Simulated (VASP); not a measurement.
# NaSe (Fm-3m) in VASP: further runs, part 2 of 2

VASP 6.6.1.

## Step 3: Single point, BLYP

INCAR

```
SYSTEM = NaSe
AGGAC = 1.0
AGGAX = 1.0
ALDAC = 0.0
ALDAX = 1.0
ALGO = Normal
EDIFF = 1E-6
ENCUT = 500
GGA = B5
GGA_COMPAT = .FALSE.
ISIF = 2
ISMEAR = -1
LASPH = .TRUE.
LCHARG = .FALSE.
LREAL = .FALSE.
LWAVE = .FALSE.
NBANDS = 14
NELM = 120
PREC = Accurate
SIGMA = 0.1
```

KPOINTS

```
k-points
0
G
  8 8 8
  0 0 0
```

POSCAR

```
NaSe
1.0
    0.0000000000      2.9932610000      2.9932610000
    2.9932610000      0.0000000000      2.9932610000
    2.9932610000      2.9932610000      0.0000000000
Na Se
1 1
Direct
    0.0000000000      0.0000000000      0.0000000000
    0.5000000000      0.5000000000      0.5000000000
```

Potentials or basis: VASP PAW PBE potentials, release 64 (Na_pv, Se).

On the command line:

```sh
> cat potpaw_PBE.64/Na_pv/POTCAR potpaw_PBE.64/Se/POTCAR > POTCAR
> mpirun -np 1 vasp_std > vasp.out
```

OUTCAR:

```text
SYSTEM = NaSe
   EDIFF = 1E-6
   ENCUT = 500
   GGA = B5
   ISIF = 2
   ISMEAR = -1
   LASPH = .TRUE.
   LREAL = .FALSE.
   NELM = 120
   PREC = Accurate

 ion  position               nearest neighbor table
   1  0.000  0.000  0.000-
   2  0.500  0.500  0.500-

  LATTYP: Found a face centered cubic cell.
 ALAT       =     5.9865220000

  Lattice vectors:

 A1 = (   0.0000000000,   2.9932610000,   2.9932610000)
 A2 = (   2.9932610000,   0.0000000000,   2.9932610000)
 A3 = (   2.9932610000,   2.9932610000,   0.0000000000)

[... 580 lines left out ...]
      8       7.2454      0.00000
      9       7.7257      0.00000
     10       9.6847      0.00000
     11       9.8921      0.00000
     12      12.3512      0.00000
     13      13.6412      0.00000
     14      15.0531      0.00000

 [... further k-points ...]
[... 5 lines left out ...]
  --------------------------------------------------------------------------------------
  -------------------------------------------------------------------------------------
  Total        0.3048584      0.3048584      0.3048584      0.0000000     -0.0000000     -0.0000000
  in kB        9.1063631      9.1063631      9.1063631      0.0000000     -0.0000000     -0.0000000
  external PRESSURE =       9.1063631 kB  Pullay stress =       0.0000000 kB

 VOLUME and BASIS-vectors are now :
 -----------------------------------------------------------------------------
  energy-cutoff  :      500.00
  volume of cell :       53.64
      direct lattice vectors                 reciprocal lattice vectors
     0.000000000  2.993261000  2.993261000    -0.167041898  0.167041898  0.167041898
     2.993261000  0.000000000  2.993261000     0.167041898 -0.167041898  0.167041898
     2.993261000  2.993261000  0.000000000     0.167041898  0.167041898 -0.167041898

 POSITION                                       TOTAL-FORCE (eV/Angst)
 -----------------------------------------------------------------------------------
      0.00000      0.00000      0.00000        -0.000000      0.000000      0.000000
      2.99326      2.99326      2.99326         0.000000     -0.000000     -0.000000
 -----------------------------------------------------------------------------------
    total drift:                                0.000000     -0.000000     -0.000000

  FREE ENERGIE OF THE ION-ELECTRON SYSTEM (eV)
  ---------------------------------------------------
  free  energy   TOTEN  =        -5.1212390649 eV

  energy  without entropy=       -5.0092579701  energy(sigma->0) =       -5.06524852
```

stdout:

```text
POSCAR found type information on POSCAR NaSe
 POSCAR found :  2 types and       2 ions
 scaLAPACK will be used
 -----------------------------------------------------------------------------
|                                                                             |
|                                                                             |
|     You enforced a specific xc type in the INCAR file but a different       |
|     I HOPE YOU KNOW WHAT YOU ARE DOING!                                     |
|                                                                             |
 -----------------------------------------------------------------------------

 LDA part: xc-table for (Slater(with rela. corr.)+VWN5), standard interpolation
 POSCAR, INCAR and KPOINTS ok, starting setup
 FFT: planning ... GRIDC
 FFT: planning ... GRID_SOFT
 FFT: planning ... GRID
 WAVECAR not read
 entering main loop
```

It took 10 s on 1 thread of Intel Xeon 6975P-C (Granite Rapids), shared host; peak memory 0.18 GiB.

What came out:

| Property | Result |
| --- | --- |
| Free energy | -5.1212 eV |
| Pressure | 0.9 GPa |
| Band gap on the k mesh | zero (an odd number of electrons rules out a gap without spin polarisation) |

Levels at points of the mesh, in eV from the Fermi level:
| k point | band 5 | band 6 | band 7 | band 8 | band 9 | band 10 |
| --- | --- | --- | --- | --- | --- | --- |
| (0.00, 0.00, 0.00) | 0.42 | 0.42 | 0.42 | 4.00 | 8.89 | 8.89 |
| (0.50, 0.00, 0.00) | -2.22 | 0.06 | 0.06 | 5.62 | 8.54 | 8.54 |
| (0.50, 0.50, 0.00) | -1.87 | -0.46 | -0.46 | 5.25 | 6.12 | 10.93 |

Caveat: the PAW data sets were made with another functional, which shifts forces and pressure a little.

## Step 4: Single point, PBEsol

INCAR

```
ALGO = Normal
EDIFF = 1E-6
ENCUT = 500
GGA = PS
GGA_COMPAT = F
ISIF = 2
ISMEAR = -1
LASPH = T
LCHARG = F
LREAL = F
LWAVE = F
NBANDS = 14
NELM = 120
PREC = Accurate
SIGMA = 0.1
```

KPOINTS

```
k-points
0
Gamma
  8 8 8
```

POSCAR is that of step 3.

Potentials or basis: VASP PAW PBE potentials, release 64 (Na_pv, Se).

On the command line:

```sh
> cat potpaw_PBE.64/Na_pv/POTCAR potpaw_PBE.64/Se/POTCAR > POTCAR
> mpirun -np 1 vasp_std > vasp.out
```

OUTCAR:

```text
EDIFF = 1E-6
   ENCUT = 500
   GGA = PS
   ISIF = 2
   ISMEAR = -1
   LASPH = T
   LREAL = F
   NELM = 120
   PREC = Accurate

 ion  position               nearest neighbor table
   1  0.000  0.000  0.000-
   2  0.500  0.500  0.500-

  LATTYP: Found a face centered cubic cell.
 ALAT       =     5.9865220000

  Lattice vectors:

 A1 = (   0.0000000000,   2.9932610000,   2.9932610000)
[... 580 lines left out ...]
      5      -2.0001      2.00000
      6      -0.7775      1.99876
      7      -0.2203      1.71884
      8       6.4810      0.00000
      9       7.1833      0.00000
     10       8.9708      0.00000
     11       9.3059      0.00000
     12      11.6991      0.00000
     13      13.0597      0.00000
     14      14.3864      0.00000

 [... further k-points ...]
[... 5 lines left out ...]
  --------------------------------------------------------------------------------------
  -------------------------------------------------------------------------------------
  Total       -0.5197402     -0.5197402     -0.5197402      0.0000000     -0.0000000     -0.0000000
  in kB      -15.5250557    -15.5250557    -15.5250557      0.0000000     -0.0000000     -0.0000000
  external PRESSURE =     -15.5250557 kB  Pullay stress =       0.0000000 kB

 VOLUME and BASIS-vectors are now :
 -----------------------------------------------------------------------------
  energy-cutoff  :      500.00
  volume of cell :       53.64
      direct lattice vectors                 reciprocal lattice vectors
     0.000000000  2.993261000  2.993261000    -0.167041898  0.167041898  0.167041898
     2.993261000  0.000000000  2.993261000     0.167041898 -0.167041898  0.167041898
     2.993261000  2.993261000  0.000000000     0.167041898  0.167041898 -0.167041898

 POSITION                                       TOTAL-FORCE (eV/Angst)
 -----------------------------------------------------------------------------------
      0.00000      0.00000      0.00000         0.000000     -0.000000     -0.000000
      2.99326      2.99326      2.99326        -0.000000      0.000000      0.000000
 -----------------------------------------------------------------------------------
    total drift:                                0.000000     -0.000000     -0.000000

  FREE ENERGIE OF THE ION-ELECTRON SYSTEM (eV)
  ---------------------------------------------------
  free  energy   TOTEN  =        -5.9997298392 eV

  energy  without entropy=       -5.8914275576  energy(sigma->0) =       -5.94557870
```

OSZICAR:

```text
N       E                     dE             d eps       ncg     rms          rms(c)
DAV:   1     0.735585990101E+02    0.73559E+02   -0.60339E+03   812   0.807E+02
DAV:   2    -0.797548482695E+00   -0.74356E+02   -0.70860E+02   878   0.221E+02
DAV:   3    -0.595914791271E+01   -0.51616E+01   -0.50778E+01  1028   0.550E+01
DAV:   4    -0.603668432228E+01   -0.77536E-01   -0.77448E-01   920   0.720E+00
DAV:   5    -0.603766282031E+01   -0.97850E-03   -0.97844E-03  1034   0.838E-01    0.114E+00
DAV:   6    -0.600550369132E+01    0.32159E-01   -0.30901E-02  1004   0.156E+00    0.701E-01
DAV:   7    -0.599956962232E+01    0.59341E-02   -0.24672E-02  1054   0.113E+00    0.268E-01
DAV:   8    -0.599975340320E+01   -0.18378E-03   -0.17961E-03   998   0.427E-01    0.733E-02
DAV:   9    -0.599972643945E+01    0.26964E-04   -0.66704E-05   968   0.975E-02    0.293E-02
DAV:  10    -0.599972996327E+01   -0.35238E-05   -0.99071E-06  1046   0.348E-02    0.479E-03
DAV:  11    -0.599972983920E+01    0.12407E-06   -0.63348E-07   688   0.102E-02
   1 F= -.59997298E+01 E0= -.59455787E+01  d E =-.108302E+00
```

Run time: 5.9 s. Hardware: 1 thread of Intel Xeon 6975P-C (Granite Rapids), shared host; peak memory 0.18 GiB.

What came out:

```
Free energy            : -5.9997 eV
Pressure               : -1.6 GPa
Band gap on the k mesh : zero (an odd number of electrons rules out a gap without spin polarisation)
```

Caveat: the PAW data sets were made with another functional, which shifts forces and pressure a little.

## Step 5: Summary

| level | potentials or basis | gap on the mesh (eV) | pressure (GPa) |
| --- | --- | --- | --- |
| LDA | VASP PAW LDA potentials, release 64 (Na_pv, Se) | none | -2.9 |
| BLYP | VASP PAW PBE potentials, release 64 (Na_pv, Se) | none | 0.9 |
| PBEsol | VASP PAW PBE potentials, release 64 (Na_pv, Se) | none | -1.6 |

Alike in all rows: task single point; no spin polarisation; cell as given; k mesh 8 × 8 × 8; cutoff (eV) 500; smearing fermi-dirac 0.1 eV.

Caveats: the PAW data sets were made with another functional, which shifts forces and pressure a little (at least some runs).

Absolute energies hang on the potentials; compare differences alone.
